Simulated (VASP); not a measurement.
# Li2In (Cmcm) in VASP: a series of runs

The runs below take Li2In through single point, with PBEsol.

Program: VASP 6.6.1. These are calculated values, not measurements. Logs are shortened: lines on timing, memory, paths and dates and some standing lists are left out, and cuts for length are marked.

## 1. The cell of the first run

It takes space group Cmcm (No. 63, orthorhombic). The conventional cell has a = 4.614 Å, b = 9.889 Å, c = 4.600 Å, α = 90.00°, β = 90.00°, γ = 90.00°. Li (site symmetry m2m) has 9 Li at 2.76 to 3.43 Å and 5 In at 2.77 to 3.26 Å within 3.6 Å. Within 3.6 Å of Li (site symmetry m2m) lie 7 Li at 2.76 to 3.43 Å and 7 In at 2.89 to 3.26 Å. In (site symmetry m2m) has 12 Li at 2.77 to 3.26 Å and 2 In at 2.88 Å within 3.6 Å.

## 2. Single point, PBEsol

File INCAR:

```
SYSTEM = Li2In
ALGO = Normal
EDIFF = 1E-7
ENCUT = 520
GGA = PS
ISIF = 2
ISMEAR = 1
LASPH = .True.
LCHARG = .True.
LELF = .True.
LREAL = .False.
LVHAR = .True.
LWAVE = .False.
NBANDS = 28
NELM = 100
PREC = Accurate
SIGMA = 0.1
```

File KPOINTS:

```
k-points
0
Gamma
  6 6 5
  0 0 0
```

File POSCAR:

```
Li2In
1.0
    2.3068587555     -4.9445720020      0.0000000000
    2.3068587555      4.9445720020      0.0000000000
    0.0000000000      0.0000000000      4.6001809459
Li In
4 2
Direct
    0.2426500000      0.7573500000      0.7500000000
    0.7573500000      0.2426500000      0.2500000000
    0.5894500000      0.4105500000      0.7500000000
    0.4105500000      0.5894500000      0.2500000000
    0.9126900000      0.0873100000      0.7500000000
    0.0873100000      0.9126900000      0.2500000000
```

Potentials or basis: VASP PAW PBE potentials, release 64 (Li_sv, In_d).

Command:

```bash
$ cat potpaw_PBE.64/Li_sv/POTCAR potpaw_PBE.64/In_d/POTCAR > POTCAR
$ mpirun -np 1 vasp_std > vasp.out
```

OUTCAR:

```text
SYSTEM = Li2In
   EDIFF = 1E-7
   ENCUT = 520
   GGA = PS
   ISIF = 2
   ISMEAR = 1
   LASPH = .True.
   LREAL = .False.
   NELM = 100
   PREC = Accurate

 ion  position               nearest neighbor table
   1  0.243  0.757  0.750-   6 2.77   6 2.77   5 2.85   5 2.85   5 3.26
   2  0.757  0.243  0.250-   5 2.77   5 2.77   6 2.85   6 2.85   6 3.26
   3  0.589  0.411  0.750-   5 2.89   5 2.89   5 3.20   6 3.26   6 3.26   6 3.26   6 3.26
   4  0.411  0.589  0.250-   6 2.89   6 2.89   6 3.20   5 3.26   5 3.26   5 3.26   5 3.26
   5  0.913  0.087  0.750-   2 2.77   2 2.77   1 2.85   1 2.85   6 2.88   6 2.88   3 2.89   3 2.89
                             3 3.20   4 3.26   4 3.26   4 3.26   4 3.26   1 3.26
   6  0.087  0.913  0.250-   1 2.77   1 2.77   2 2.85   2 2.85   5 2.88   5 2.88   4 2.89   4 2.89
                             4 3.20   3 3.26   3 3.26   3 3.26   3 3.26   2 3.26

  LATTYP: Found a base centered orthorhombic cell.
 ALAT       =     4.6137175110
 B/A-ratio  =     2.1434220843
 C/A-ratio  =     0.9970660178

  Lattice vectors:

 A1 = (   2.3068587555,  -4.9445720020,   0.0000000000)
 A2 = (   2.3068587555,   4.9445720020,   0.0000000000)
 A3 = (   0.0000000000,   0.0000000000,   4.6001809459)

Analysis of symmetry for initial positions (statically):
=====================================================================
 Subroutine PRICEL returns:
 Original cell was already a primitive cell.

 Routine SETGRP: Setting up the symmetry group for a
 base centered orthorhombic supercell.

 Subroutine GETGRP returns: Found  8 space group operations
 (whereof  4 operations were pure point group operations)
 out of a pool of  8 trial point group operations.

The static configuration has the point symmetry C_2h.
 The point group associated with its full space group is D_2h.

Analysis of symmetry for dynamics (positions and initial velocities):
=====================================================================
 Subroutine PRICEL returns:
 Original cell was already a primitive cell.

 Routine SETGRP: Setting up the symmetry group for a
 base centered orthorhombic supercell.

 Subroutine GETGRP returns: Found  8 space group operations
 (whereof  4 operations were pure point group operations)
 out of a pool of  8 trial point group operations.

The dynamic configuration has the point symmetry C_2h.
 The point group associated with its full space group is D_2h.

 Subroutine INISYM returns: Found  8 space group operations
[... 108 lines left out ...]
   NSW    =      0    number of steps for IOM
   IBRION =     -1    ionic relax: 0-MD 1-quasi-New 2-CG
   NFREE  =      0    steps in history (QN), initial steepest desc. (CG)
   ISIF   =      2    stress and relaxation
   ISYM   =      2    0-nonsym 1-usesym 2-fastsym
   POTIM  = 0.5000    time-step for ionic-motion
   TEBEG  =    0.0;   TEEND  =   0.0 temperature during run
   PSTRESS=    0.0 pullay stress
   NELECT =      38.0000    total number of electrons
   NUPDOWN=      -1.0000    fix difference up-down
   EMIN   =  10.00;   EMAX   =-10.00  energy-range for DOS
   EFERMI =   0.00;   METHOD = LEGACY
   ISMEAR =     1;   SIGMA  =   0.10  broadening in eV -4-tet -1-fermi 0-gaus
   EFERMI_NEDOS =   21; number of points for ismear=-14 and -15
   IALGO  =     38    algorithm
   IMIX   =      4    mixing-type and parameters
     AMIX     =   0.40;   BMIX     =  1.00
     AMIX_MAG =   1.60;   BMIX_MAG =  1.00
  volume/ion in A,a.u.               =      17.49       118.03
  Fermi-wavevector in a.u.,A,eV,Ry     =   1.166858  2.205041 18.525100  1.361556
  Thomas-Fermi vector in A             =   2.303365
   LORBIT       =      0    0 simple, 1 ext, 2 COOP (PROOUT), +10 PAW based schemes
   GGA     = PS    functional components
   LHFCALC =     F    Hartree Fock is set to
   AEXX    =    0.0000 exact exchange contribution
   IVDW    =     0    specifies the selected vdW correction
   LEPSILON=     F    determine dielectric tensor
   LRPA    =     F    only Hartree local field effects (RPA)
 non-spin polarized calculation
 Methfessel and Paxton  Order N= 1 SIGMA  =   0.10
  energy-cutoff  :      520.00
  volume of cell :      104.94
 maximum number of plane-waves:      2840
 NGX is ok and might be reduce to    42
   NGX = 21   NGY = 21   NGZ = 17

 number of electron      37.9999995 magnetization

 Free energy of the ion-electron system (eV)
  ---------------------------------------------------
  ext. energy  EPLUGINS =         0.00000000
  ---------------------------------------------------
  free energy    TOTEN  =       -15.71519558 eV

  energy without entropy =      -15.71529700  energy(sigma->0) =      -15.71522938

 E-fermi :   4.5588     XC(G=0):  -9.2266

 val. band max:        4.5187270386   @ k =   0.5000   0.5000   0.4000
 cond. band min:       4.5753302858   @ k =   0.0000   0.0000   0.0000
 fundamental gap:      0.0566032472
 Fermi energy:         4.5587901430

 k-point     1 :       0.0000    0.0000    0.0000
  band No.  band energies     occupation
      1     -41.0850      2.00000
      2     -41.0718      2.00000
      3     -40.8507      2.00000
      4     -40.8453      2.00000
      5      -9.9509      2.00000
      6      -9.7905      2.00000
[... 733 lines left out ...]
     27      10.9418      0.00000
     28      12.1518      0.00000

 [... further k-points ...]

------------------------ aborting loop because EDIFF is reached ----------------------------------------

  FORCE on cell =-STRESS in cart. coord.  units (eV):
  Direction    XX          YY          ZZ          XY          YZ          ZX
  --------------------------------------------------------------------------------------
  -------------------------------------------------------------------------------------
  Total        0.3870185      0.9459490      0.7076417      0.0000000      0.0000000      0.0000000
  in kB        5.9086418     14.4418791     10.8036226      0.0000000      0.0000000      0.0000000
  external PRESSURE =      10.3847145 kB  Pullay stress =       0.0000000 kB

 VOLUME and BASIS-vectors are now :
 -----------------------------------------------------------------------------
  energy-cutoff  :      520.00
  volume of cell :      104.94
      direct lattice vectors                 reciprocal lattice vectors
     2.306858755 -4.944572002  0.000000000     0.216744956 -0.101120987  0.000000000
     2.306858755  4.944572002  0.000000000     0.216744956  0.101120987  0.000000000
     0.000000000  0.000000000  4.600180946     0.000000000  0.000000000  0.217382753

 POSITION                                       TOTAL-FORCE (eV/Angst)
 -----------------------------------------------------------------------------------
      2.30686      2.54497      3.45014         0.000000     -0.027781      0.000000
      2.30686     -2.54497      1.15005         0.000000      0.027781      0.000000
      2.30686     -0.88458      3.45014         0.000000     -0.020543      0.000000
      2.30686      0.88458      1.15005         0.000000      0.020543      0.000000
      2.30686     -4.08115      3.45014         0.000000      0.175272     -0.000000
      2.30686      4.08115      1.15005         0.000000     -0.175272     -0.000000
 -----------------------------------------------------------------------------------
    total drift:                                0.000000      0.000000      0.000000

  FREE ENERGIE OF THE ION-ELECTRON SYSTEM (eV)
  ---------------------------------------------------
  free  energy   TOTEN  =       -15.7151955756 eV

  energy  without entropy=      -15.7152969959  energy(sigma->0) =      -15.71522938
```

OSZICAR:

```text
N       E                     dE             d eps       ncg     rms          rms(c)
DAV:   1     0.315219256880E+03    0.31522E+03   -0.17697E+04  2188   0.164E+03
DAV:   2     0.220698152611E+02   -0.29315E+03   -0.28596E+03  2184   0.419E+02
DAV:   3    -0.107176459484E+02   -0.32787E+02   -0.32484E+02  3292   0.129E+02
DAV:   4    -0.155218402115E+02   -0.48042E+01   -0.47358E+01  4040   0.419E+01
DAV:   5    -0.160590417890E+02   -0.53720E+00   -0.53701E+00  3260   0.931E+00    0.530E+00
DAV:   6    -0.157624809558E+02    0.29656E+00   -0.77602E-01  3144   0.106E+01    0.241E+00
DAV:   7    -0.157201305624E+02    0.42350E-01   -0.12987E-01  3340   0.353E+00    0.690E-01
DAV:   8    -0.157159120704E+02    0.42185E-02   -0.17077E-02  3832   0.102E+00    0.311E-01
DAV:   9    -0.157151908624E+02    0.72121E-03   -0.13139E-03  3704   0.235E-01    0.125E-01
DAV:  10    -0.157151982374E+02   -0.73750E-05   -0.11128E-04  3400   0.835E-02    0.321E-02
DAV:  11    -0.157151961371E+02    0.21003E-05   -0.62737E-06  3564   0.188E-02    0.690E-03
DAV:  12    -0.157151958532E+02    0.28389E-06   -0.80942E-07  3136   0.754E-03    0.207E-03
DAV:  13    -0.157151956475E+02    0.20573E-06   -0.62056E-08  1632   0.216E-03    0.451E-04
DAV:  14    -0.157151955756E+02    0.71882E-07   -0.20616E-08  1540   0.138E-03
   1 F= -.15715196E+02 E0= -.15715229E+02  d E =0.101420E-03
```

stdout:

```text
POSCAR found type information on POSCAR LiIn
 POSCAR found :  2 types and       6 ions
 scaLAPACK will be used
 -----------------------------------------------------------------------------
|                                                                             |
|                                                                             |
|     You enforced a specific xc type in the INCAR file but a different       |
|     I HOPE YOU KNOW WHAT YOU ARE DOING!                                     |
|                                                                             |
 -----------------------------------------------------------------------------

 LDA part: xc-table for (Slater+PW92), standard interpolation
 POSCAR, INCAR and KPOINTS ok, starting setup
 FFT: planning ... GRIDC
 FFT: planning ... GRID_SOFT
 FFT: planning ... GRID
 WAVECAR not read
 entering main loop
```

Run time: 2.8 min. Hardware: 1 thread of Oxide Virtual Turin-like, shared host; peak memory 0.24 GiB.

Results:

```
Free energy            : -15.7152 eV
Largest force          : 0.175 eV/Å
Band gap on the k mesh : zero (band 19 reaches 5.93 eV, above the bottom of band 20 at 3.29 eV)
```

Forces on the atoms (eV/Å):
```
Li   0.000 -0.028  0.000
Li   0.000  0.028  0.000
Li   0.000 -0.021  0.000
Li   0.000  0.021  0.000
In   0.000  0.175  0.000
In   0.000 -0.175  0.000
```

Levels at points of the mesh, in eV from the Fermi level:
```csv
k point,band 17,band 18,band 19,band 20,band 21,band 22
"(0.00, 0.00, 0.00)",-1.41,-1.09,0.02,0.89,1.92,2.73
"(0.50, 0.00, 0.00)",-2.41,-1.42,0.06,1.89,1.98,2.04
"(0.50, 0.50, 0.00)",-1.31,-0.14,0.96,1.57,1.63,2.77
```

Caveat: the cutoff is under 1.25 times the usual one of these potentials, so pressure, stress and relaxed cells hold a basis-set (Pulay) error; the PAW data sets were made with another functional, which shifts forces and pressure a little; spin-orbit coupling is left out, which moves the levels of the heavy elements.

(Part 1 of 2 ends here.)
